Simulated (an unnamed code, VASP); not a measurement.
# Cross-check of H4BrN between VASP and the unnamed code

Wanted: the spread between two codes on one cell, functional and k mesh. The cell is taken from a series of runs on this material, whose earlier steps may have relaxed, scaled, displaced or heated it; both programs get it as it stands.

Calculated with the unnamed code; plane waves, with VASP 6.6.1 beside it; HSE06.

**1. The starting structure**

It takes space group P-43m (No. 215, cubic). Conventional cell: a = 4.000 Å, b = 4.000 Å, c = 4.000 Å, α = 90.00°, β = 90.00°, γ = 90.00°. Nearest to H lie 1 N at 1.03 Å. Nearest to Br lie 4 H at 2.44 Å. N has 4 H at 1.03 Å nearest. Farther neighbours and most contacts between anions are not listed.

Coordinates:

```xyz
6
Lattice="4.0000 0.0000 0.0000 0.0000 4.0000 0.0000 0.0000 0.0000 4.0000" Properties=species:S:1:pos:R:3 pbc="T T T"
H     0.5920    0.5920    0.5920
H     0.5920    3.4080    3.4080
H     3.4080    3.4080    0.5920
H     3.4080    0.5920    3.4080
Br    2.0000    2.0000    2.0000
N     0.0000    0.0000    0.0000
```

**2. VASP: single point, HSE06**

A single point takes one fixed geometry, so differences don't come from the geometry; what else differs is listed under the comparison.

Lines of VASP's logs that name or quote its potential files are left out.

The run reads the wave functions of an earlier VASP run, which isn't shown here.

Contents of INCAR:

```
SYSTEM = H4BrN
PREC = Accurate
ENCUT = 520
EDIFF = 1E-06
NELM = 100
ISMEAR = 0
SIGMA = 0.01
LREAL = .FALSE.
ALGO = Normal
LHFCALC = .TRUE.
AEXX = 0.25
GGA = PE
HFSCREEN = 0.208
LASPH = .TRUE.
NBANDS = 14
PRECFOCK = Fast
LORBIT = 11
LWAVE = .FALSE.
LCHARG = .FALSE.
KPAR = 8
ISIF = 2
```

Contents of POSCAR:

```
H4BrN
1.0
    4.0000000000      0.0000000000      0.0000000000
    0.0000000000      4.0000000000      0.0000000000
    0.0000000000      0.0000000000      4.0000000000
H Br N
4 1 1
Direct
    0.1480000000      0.1480000000      0.1480000000
    0.1480000000      0.8520000000      0.8520000000
    0.8520000000      0.8520000000      0.1480000000
    0.8520000000      0.1480000000      0.8520000000
    0.5000000000      0.5000000000      0.5000000000
    0.0000000000      0.0000000000      0.0000000000
```

Contents of KPOINTS:

```
Automatic mesh
0
Gamma
4 4 4
0 0 0
```

The projector-augmented-wave data sets are H, Br and N (PBE family, release 64).

On the command line:

```
$ mpirun -np 8 vasp_std
```

Numbers of over 12 decimals in the logs are rounded to 6 here.

What it wrote:

```text
[banner, memory and clock lines left out]
running    8 mpi-ranks, on    1 nodes
 distrk:  each k-point on    1 cores,    8 groups
 distr:  one band on    1 cores,    1 groups

 POSCAR found type information on POSCAR H BrN
 POSCAR found :  3 types and       6 ions
|                                                                             |
|           W    W    AA    RRRRR   N    N  II  N    N   GGGG   !!!           |
|           W    W   A  A   R    R  NN   N  II  NN   N  G    G  !!!           |
|           W    W  A    A  R    R  N N  N  II  N N  N  G       !!!           |
|           W WW W  AAAAAA  RRRRR   N  N N  II  N  N N  G  GGG   !            |
|           WW  WW  A    A  R   R   N   NN  II  N   NN  G    G                |
|           W    W  A    A  R    R  N    N  II  N    N   GGGG   !!!           |
|                                                                             |
|     For optimal performance we recommend to set                             |
|       NCORE = 2 up to number-of-cores-per-socket                            |
|     NCORE specifies how many cores store one orbital (NPAR=cpu/NCORE).      |
|     This setting can greatly improve the performance of VASP for DFT.       |
|     The default, NCORE=1 might be grossly inefficient on modern             |
|     multi-core architectures or massively parallel machines. Do your        |
|     Unfortunately you need to use the default for GW and RPA                |
|     calculations (for HF NCORE is supported but not extensively tested      |
|     yet).                                                                   |
|                                                                             |

 LDA part: xc-table for (Slater+PW92), standard interpolation
 found WAVECAR, reading the header
 POSCAR, INCAR and KPOINTS ok, starting setup
 FFT: planning ... GRIDC
 FFT: planning ... GRID_SOFT
 FFT: planning ... GRID
 reading WAVECAR
 the WAVECAR file was read successfully
 initial charge from wavefunction
 entering main loop
       N       E                     dE             d eps       ncg     rms          rms(c)
DAV:   1    -0.316942616587E+02   -0.31694E+02   -0.21870E-01   304   0.460E+00    0.635E-01
DAV:   2    -0.316966258035E+02   -0.23641E-02   -0.11706E-02   340   0.764E-01    0.378E-01
DAV:   3    -0.316961136202E+02    0.51218E-03   -0.58531E-04   346   0.211E-01    0.215E-01
DAV:   4    -0.316959683867E+02    0.14523E-03   -0.12772E-04   346   0.837E-02    0.132E-01
DAV:   5    -0.316959221324E+02    0.46254E-04   -0.27787E-05   340   0.417E-02    0.780E-02
DAV:   6    -0.316959075626E+02    0.14570E-04   -0.74305E-06   334   0.222E-02    0.455E-02
DAV:   7    -0.316959026993E+02    0.48633E-05   -0.20827E-06   328   0.125E-02    0.261E-02
DAV:   8    -0.316959011492E+02    0.15501E-05   -0.78486E-07   224   0.840E-03    0.151E-02
DAV:   9    -0.316959006846E+02    0.46466E-06   -0.40488E-07   170   0.626E-03
   1 F= -.31695901E+02 E0= -.31695901E+02  d E =-.104461E-17
```

OUTCAR, selected parts (step 2):

```text
ion  position               nearest neighbor table
   1  0.148  0.148  0.148-   6 1.03
   2  0.148  0.852  0.852-   6 1.03
   3  0.852  0.852  0.148-   6 1.03
   4  0.852  0.148  0.852-   6 1.03
   5  0.500  0.500  0.500-
   6  0.000  0.000  0.000-   1 1.03   2 1.03   3 1.03   4 1.03

  LATTYP: Found a simple cubic cell.
 ALAT       =     4.0000000000

 Subroutine GETGRP returns: Found 24 space group operations
 (whereof 24 operations were pure point group operations)

The static configuration has the point symmetry T_d .

 Found     10 irreducible k-points:

   k-points           NKPTS =     10   k-points in BZ     NKDIM =     64   number of bands    NBANDS=     14

   dimension x,y,z NGX =    30 NGY =   30 NGZ =   30
   dimension x,y,z NGXF=    60 NGYF=   60 NGZF=   60

   ENCUT  =  520.0 eV  38.22 Ry    6.18 a.u.   7.44  7.44  7.44*2*pi/ulx,y,z

   NELECT =      16.0000    total number of electrons

 k-points in reciprocal lattice and weights: Automatic mesh
   0.00000000  0.00000000  0.00000000       0.016
   0.25000000  0.00000000  0.00000000       0.094
   0.50000000  0.00000000  0.00000000       0.047
   0.25000000  0.25000000  0.00000000       0.188
   0.50000000  0.25000000  0.00000000       0.188
   0.50000000  0.50000000  0.00000000       0.047
   0.25000000  0.25000000  0.25000000       0.125
   0.50000000  0.25000000  0.25000000       0.188
   0.50000000  0.50000000  0.25000000       0.094
   0.50000000  0.50000000  0.50000000       0.016

  exchange ACFDT corr.  =         0.00000000  see jH, gK, PRB 81, 115126

 average (electrostatic) potential at core
       1 -35.4354       2 -35.4354       3 -35.4354       4 -35.4354       5 -60.0713
       6 -65.3591

 E-fermi :  -1.0900

 k-point     1 :       0.0000    0.0000    0.0000
  band No.  band energies     occupation
    ...
      4      -9.4895      2.00000
      5      -9.4895      2.00000
      6      -1.2407      2.00000
      7      -1.2407      2.00000
      8      -1.2407      2.00000
      9       4.3095      0.00000
     10       6.9595      0.00000
     11       6.9595      0.00000
     12      10.2353      0.00000
     13      10.2353      0.00000
    ...

 k-point     2 :       0.2500    0.0000    0.0000
  band No.  band energies     occupation
    ...
      4      -9.4475      2.00000
      5      -9.4475      2.00000
      6      -2.3049      2.00000
      7      -1.3000      2.00000
      8      -1.3000      2.00000
      9       5.6007      0.00000
     10       7.5484      0.00000
     11       8.2508      0.00000
     12      10.0116      0.00000
     13      10.0117      0.00000
    ...

 k-point     3 :       0.5000    0.0000    0.0000
  band No.  band energies     occupation
    ...
      4      -9.4048      2.00000
      5      -9.4048      2.00000
      6      -3.1243      2.00000
      7      -1.3625      2.00000
      8      -1.3625      2.00000
      9       7.2328      0.00000
     10       8.4724      0.00000
     11       9.0600      0.00000
     12       9.6209      0.00000
     13       9.9736      0.00000
    ...

  Total        0.6114867      0.6114867      0.6114867     -0.0000000     -0.0000000      0.0000000
  in kB       15.3079697     15.3079697     15.3079697     -0.0000000     -0.0000000      0.0000000
  external PRESSURE =      15.3079697 kB  Pullay stress =       0.0000000 kB

  energy-cutoff  :      520.00
  volume of cell :       64.00
      direct lattice vectors                 reciprocal lattice vectors
     4.000000000  0.000000000  0.000000000     0.250000000  0.000000000  0.000000000
     0.000000000  4.000000000  0.000000000     0.000000000  0.250000000  0.000000000
     0.000000000  0.000000000  4.000000000     0.000000000  0.000000000  0.250000000

 POSITION                                       TOTAL-FORCE (eV/Angst)
 -----------------------------------------------------------------------------------
      0.59200      0.59200      0.59200         0.116212      0.116212      0.116212
      0.59200      3.40800      3.40800         0.116212     -0.116212     -0.116212
      3.40800      3.40800      0.59200        -0.116212     -0.116212      0.116212
      3.40800      0.59200      3.40800        -0.116212      0.116212     -0.116212
      2.00000      2.00000      2.00000         0.000000      0.000000      0.000000
      0.00000      0.00000      0.00000         0.000000     -0.000000      0.000000
 -----------------------------------------------------------------------------------
    total drift:                               -0.000000     -0.000000     -0.000000

  FREE ENERGIE OF THE ION-ELECTRON SYSTEM (eV)
  ---------------------------------------------------
  free  energy   TOTEN  =       -31.6959006846 eV

  energy  without entropy=      -31.6959006846  energy(sigma->0) =      -31.69590068

 total charge
# of ion       s       p       d       tot
------------------------------------------
    1        0.610   0.090   0.000   0.700
    2        0.610   0.090   0.000   0.700
    3        0.610   0.090   0.000   0.700
    4        0.610   0.090   0.000   0.700
    5        1.597   3.335   0.003   4.935
    6        1.240   2.867   0.000   4.107
--------------------------------------------------
tot          5.278   6.560   0.003  11.841

[... 3 further parts left out ...]
```

The run ends at a pressure of 1.53 GPa, with forces up to 0.20 eV/Å.

(Continued in part 2 of 2.)

[Lines on the potential files, build, host, timing and source positions are cut from VASP's logs without a mark.]

[Logs are printed without paths, hosts, clocks, repeated set-up lines and the standing remarks that a program may print on its own settings, such as how far it seeks lower states.]

[Hosts, paths, dates, database ids (printed as entryN), source tags and the programs' standing remarks are cut or masked in the printed files.]

[VASP runs that did not converge can be left out without a line of their own.]
